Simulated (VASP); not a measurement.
# MgReO4 (Cmmm) in VASP: a series of runs

MgReO4 is run at these levels: r2SCAN; tasks: single point.

Everything below comes from runs of VASP 6.6.1. Logs are shortened: lines on timing, memory, paths and dates and some standing lists are left out, and cuts for length are marked.

## Step 1: The cell of the first run

Symmetry: Cmmm, No. 65, orthorhombic system. Conventional cell: a = 6.523 Å, b = 6.727 Å, c = 3.104 Å, α = 90.00°, β = 90.00°, γ = 90.00°. Within 2.8 Å of Mg (site symmetry mmm) lie 6 O at 2.10 Å. Within 2.5 Å of Re (site symmetry mmm) lie 6 O at 1.85 to 2.00 Å. O (site symmetry 2mm) has 1 Re at 1.85 Å and 2 Mg at 2.10 Å within 2.5 Å. Within 2.8 Å of O (site symmetry m2m) lie 2 Re at 2.00 Å and 1 Mg at 2.10 Å and 5 O at 2.53 to 2.72 Å.

## Step 2: Single point, r2SCAN

POSCAR reads:

```
MgReO4
1.0
    3.2615590000     -3.3636000000      0.0000000000
    3.2615590000      3.3636000000      0.0000000000
    0.0000000000      0.0000000000      3.1035690000
Mg Re O
1 1 4
Direct
    0.0000000000      0.0000000000      0.0000000000
    0.5000000000      0.5000000000      0.5000000000
    0.2167730000      0.2167730000      0.5000000000
    0.6880160000      0.3119840000      0.0000000000
    0.3119840000      0.6880160000      0.0000000000
    0.7832270000      0.7832270000      0.5000000000
```

INCAR.step1 reads:

```
SYSTEM = MgReO4
ALGO     = Normal         ! electronic algorithm
EDIFF    = 1E-5           ! SCF threshold, eV
ENCUT    = 920            ! plane-wave cutoff, eV
GGA      = PE             ! functional
GGA_COMPAT= .FALSE.      
ISMEAR   = 0              ! smearing method
LASPH    = .TRUE.         ! aspherical terms in the spheres
LCHARG   = .FALSE.        ! write CHGCAR
LREAL    = .FALSE.        ! projectors in reciprocal space
LWAVE    = .TRUE.         ! write WAVECAR
NBANDS   = 34             ! bands
NELM     = 120            ! most SCF steps
PREC     = Accurate       ! precision mode
SIGMA    = 0.3            ! smearing width, eV
```

INCAR.step2 reads:

```
SYSTEM = MgReO4
ALGO     = Normal         ! electronic algorithm
EDIFF    = 1E-6           ! SCF threshold, eV
ENCUT    = 920            ! plane-wave cutoff, eV
GGA_COMPAT= .FALSE.      
ISIF     = 2              ! what is computed and relaxed
ISMEAR   = 0              ! smearing method
ISTART   = 1            
LASPH    = .TRUE.         ! aspherical terms in the spheres
LCHARG   = .FALSE.        ! write CHGCAR
LMIXTAU  = .TRUE.       
LREAL    = .FALSE.        ! projectors in reciprocal space
LWAVE    = .FALSE.        ! write WAVECAR
METAGGA  = R2SCAN         ! meta-GGA
NBANDS   = 34             ! bands
NELM     = 120            ! most SCF steps
PREC     = Accurate       ! precision mode
SIGMA    = 0.3            ! smearing width, eV
```

KPOINTS reads:

```
k-points
0
G
  5 5 7
  0 0 0
```

Potentials or basis: VASP PAW PBE potentials, release 64 (Mg_sv, Re_sv_GW, O).

Launch:

```sh
> cat potpaw_PBE.64/Mg_sv/POTCAR potpaw_PBE.64/Re_sv_GW/POTCAR potpaw_PBE.64/O/POTCAR > POTCAR
> cp INCAR.step1 INCAR
> mpirun -np 1 vasp_std > vasp.out
> cp INCAR.step2 INCAR
> mpirun -np 1 vasp_std > vasp.out
```

OUTCAR:

```text
SYSTEM = MgReO4
   EDIFF = 1E-6
   ENCUT = 920
   ISIF = 2
   ISMEAR = 0
   ISTART = 1
   LASPH = .TRUE.
   LREAL = .FALSE.
   METAGGA = R2SCAN
   NELM = 120
   PREC = Accurate

 ion  position               nearest neighbor table
   1  0.000  0.000  0.000-   4 2.10   5 2.10   3 2.10   6 2.10   3 2.10   6 2.10
   2  0.500  0.500  0.500-   3 1.85   6 1.85   5 2.00   4 2.00   4 2.00   5 2.00
   3  0.217  0.217  0.500-   2 1.85   1 2.10   1 2.10
   4  0.688  0.312  0.000-   2 2.00   2 2.00   1 2.10
   5  0.312  0.688  0.000-   2 2.00   2 2.00   1 2.10
   6  0.783  0.783  0.500-   2 1.85   1 2.10   1 2.10

  LATTYP: Found a base centered orthorhombic cell.
 ALAT       =     6.5231180000
 B/A-ratio  =     1.0312859586
 C/A-ratio  =     0.4757799874

  Lattice vectors:

 A1 = (   3.2615590000,  -3.3636000000,   0.0000000000)
 A2 = (   3.2615590000,   3.3636000000,   0.0000000000)
 A3 = (   0.0000000000,   0.0000000000,   3.1035690000)

Analysis of symmetry for initial positions (statically):
=====================================================================
 Subroutine PRICEL returns:
 Original cell was already a primitive cell.

 Routine SETGRP: Setting up the symmetry group for a
 base centered orthorhombic supercell.

 Subroutine GETGRP returns: Found  8 space group operations
 (whereof  8 operations were pure point group operations)
 out of a pool of  8 trial point group operations.

The static configuration has the point symmetry D_2h.

Analysis of symmetry for dynamics (positions and initial velocities):
=====================================================================
 Subroutine PRICEL returns:
 Original cell was already a primitive cell.

 Routine SETGRP: Setting up the symmetry group for a
 base centered orthorhombic supercell.

 Subroutine GETGRP returns: Found  8 space group operations
 (whereof  8 operations were pure point group operations)
 out of a pool of  8 trial point group operations.

The dynamic configuration has the point symmetry D_2h.

 Subroutine INISYM returns: Found  8 space group operations
 (whereof  8 operations are pure point group operations),
 and found     1 'primitive' translations

----------------------------------------------------------------------------------------

                                     Primitive cell
[... 94 lines left out ...]
   LNONCOLLINEAR =      F non collinear calculations
   LSORBIT =      F    spin-orbit coupling
   LASPH  =      T    aspherical Exc in radial PAW
   ENCUT  =  920.0 eV  67.62 Ry    8.22 a.u.  11.59 11.59  7.68*2*pi/ulx,y,z
   NELM   =    120;   NELMIN=  2; NELMDL=  0     # of ELM steps
   EDIFF  = 0.1E-05   stopping-criterion for ELM
   LREAL  =      F    real-space projection
   EDIFFG = 0.1E-04   stopping-criterion for IOM
   NSW    =      0    number of steps for IOM
   IBRION =     -1    ionic relax: 0-MD 1-quasi-New 2-CG
   NFREE  =      0    steps in history (QN), initial steepest desc. (CG)
   ISIF   =      2    stress and relaxation
   ISYM   =      2    0-nonsym 1-usesym 2-fastsym
   POTIM  = 0.5000    time-step for ionic-motion
   TEBEG  =    0.0;   TEEND  =   0.0 temperature during run
   PSTRESS=    0.0 pullay stress
   NELECT =      49.0000    total number of electrons
   NUPDOWN=      -1.0000    fix difference up-down
   EMIN   =  10.00;   EMAX   =-10.00  energy-range for DOS
   EFERMI =   0.00;   METHOD = LEGACY
   ISMEAR =     0;   SIGMA  =   0.30  broadening in eV -4-tet -1-fermi 0-gaus
   EFERMI_NEDOS =   21; number of points for ismear=-14 and -15
   IALGO  =     38    algorithm
   IMIX   =      4    mixing-type and parameters
     AMIX     =   0.40;   BMIX     =  1.00
     AMIX_MAG =   1.60;   BMIX_MAG =  1.00
  volume/ion in A,a.u.               =      11.35        76.59
  Fermi-wavevector in a.u.,A,eV,Ry     =   1.467010  2.772248 29.281364  2.152120
  Thomas-Fermi vector in A             =   2.582679
   LORBIT       =      0    0 simple, 1 ext, 2 COOP (PROOUT), +10 PAW based schemes
   METAGGA = R2SCAN    functional components
   LHFCALC =     F    Hartree Fock is set to
   AEXX    =    0.0000 exact exchange contribution
   IVDW    =     0    specifies the selected vdW correction
   LEPSILON=     F    determine dielectric tensor
   LRPA    =     F    only Hartree local field effects (RPA)
 non-spin polarized calculation
 Gauss-broadening in eV      SIGMA  =   0.30
  energy-cutoff  :      920.00
  volume of cell :       68.10
 maximum number of plane-waves:      4332
 NGX is ok and might be reduce to    48
   NGX = 23   NGY = 23   NGZ = 15

 number of electron      48.9999995 magnetization

 Free energy of the ion-electron system (eV)
  ---------------------------------------------------
  ext. energy  EPLUGINS =         0.00000000
  ---------------------------------------------------
  free energy    TOTEN  =       -94.89542875 eV

  energy without entropy =      -94.78726212  energy(sigma->0) =      -94.84134543

 E-fermi :   4.2510     XC(G=0): -11.5924

 val. band max:        4.2393591988   @ k =   0.2000   0.2000   0.1429
 cond. band min:       4.2727641438   @ k =  -0.2000   0.2000   0.1429
 fundamental gap:      0.0334049450
 Fermi energy:         4.2509984781

 k-point     1 :       0.0000    0.0000    0.0000
  band No.  band energies     occupation
      1     -80.3205      2.00000
      2     -72.6992      2.00000
      3     -41.5591      2.00000
      4     -41.1839      2.00000
      5     -41.1045      2.00000
      6     -37.8209      2.00000
[... 877 lines left out ...]
     33      16.5656      0.00000
     34      17.0675      0.00000

 [... further k-points ...]
[... 5 lines left out ...]
  --------------------------------------------------------------------------------------
  -------------------------------------------------------------------------------------
  Total       -4.8903806     -2.7468762     -4.3320975      0.0000000      0.0000000      0.0000000
  in kB     -115.0620890    -64.6291866   -101.9266662      0.0000000      0.0000000      0.0000000
  external PRESSURE =     -93.8726473 kB  Pullay stress =       0.0000000 kB

 VOLUME and BASIS-vectors are now :
 -----------------------------------------------------------------------------
  energy-cutoff  :      920.00
  volume of cell :       68.10
      direct lattice vectors                 reciprocal lattice vectors
     3.261559000 -3.363600000  0.000000000     0.153300921 -0.148650256  0.000000000
     3.261559000  3.363600000  0.000000000     0.153300921  0.148650256  0.000000000
     0.000000000  0.000000000  3.103569000     0.000000000  0.000000000  0.322209688

 POSITION                                       TOTAL-FORCE (eV/Angst)
 -----------------------------------------------------------------------------------
      0.00000      0.00000      0.00000         0.000000      0.000000      0.000000
      3.26156      0.00000      1.55178         0.000000      0.000000      0.000000
      1.41404      0.00000      1.55178         0.823333      0.000000      0.000000
      3.26156     -1.26482      0.00000         0.000000      0.643387      0.000000
      3.26156      1.26482      0.00000         0.000000     -0.643387      0.000000
      5.10908      0.00000      1.55178        -0.823333      0.000000     -0.000000
 -----------------------------------------------------------------------------------
    total drift:                                0.000000     -0.000000     -0.000000

  FREE ENERGIE OF THE ION-ELECTRON SYSTEM (eV)
  ---------------------------------------------------
  free  energy   TOTEN  =       -94.8954287471 eV

  energy  without entropy=      -94.7872621200  energy(sigma->0) =      -94.84134543
```

OUTCAR.step1:

```text
SYSTEM = MgReO4
   EDIFF = 1E-5
   ENCUT = 920
   GGA = PE
   ISMEAR = 0
[... 1127 lines left out ...]
      1.41404      0.00000      1.55178         0.439463     -0.000000      0.000000
      3.26156     -1.26482      0.00000         0.000000      0.340837      0.000000
      3.26156      1.26482      0.00000         0.000000     -0.340837      0.000000
      5.10908      0.00000      1.55178        -0.439463     -0.000000      0.000000
 -----------------------------------------------------------------------------------
    total drift:                               -0.000000     -0.000000     -0.000000

  FREE ENERGIE OF THE ION-ELECTRON SYSTEM (eV)
  ---------------------------------------------------
  free  energy   TOTEN  =       -47.1000483144 eV

  energy  without entropy=      -46.9885486049  energy(sigma->0) =      -47.04429846
```

It took 13 min on 1 thread of Intel Xeon Platinum 8259CL at 2.50GHz (Skylake/Cascade Lake), shared host; peak memory 0.41 GiB.

What came out:

| Property | Result |
| --- | --- |
| Free energy | -94.8954 eV |
| Pressure | -9.4 GPa |
| Largest force | 0.823 eV/Å |
| Band gap on the k mesh | zero (an odd number of electrons rules out a gap without spin polarisation) |

Forces on the atoms (eV/Å):
```
Mg   0.000  0.000  0.000
Re   0.000  0.000  0.000
O    0.823  0.000  0.000
O    0.000  0.643  0.000
O    0.000 -0.643  0.000
O   -0.823  0.000  0.000
```

Caveat: the stress differs along the axes, from -12 to -6 GPa; so wide a smearing shifts energies and pressures; the PAW data sets were made with another functional, which shifts forces and pressure a little; spin-orbit coupling is left out, which moves the levels of the heavy elements; an odd number of electrons without spin polarisation forces a metal; a magnetic or distorted state may lie lower.

[end of part 1 of 2]

The gap in the log of VASP goes by the Fermi energy; the results here count the filled bands.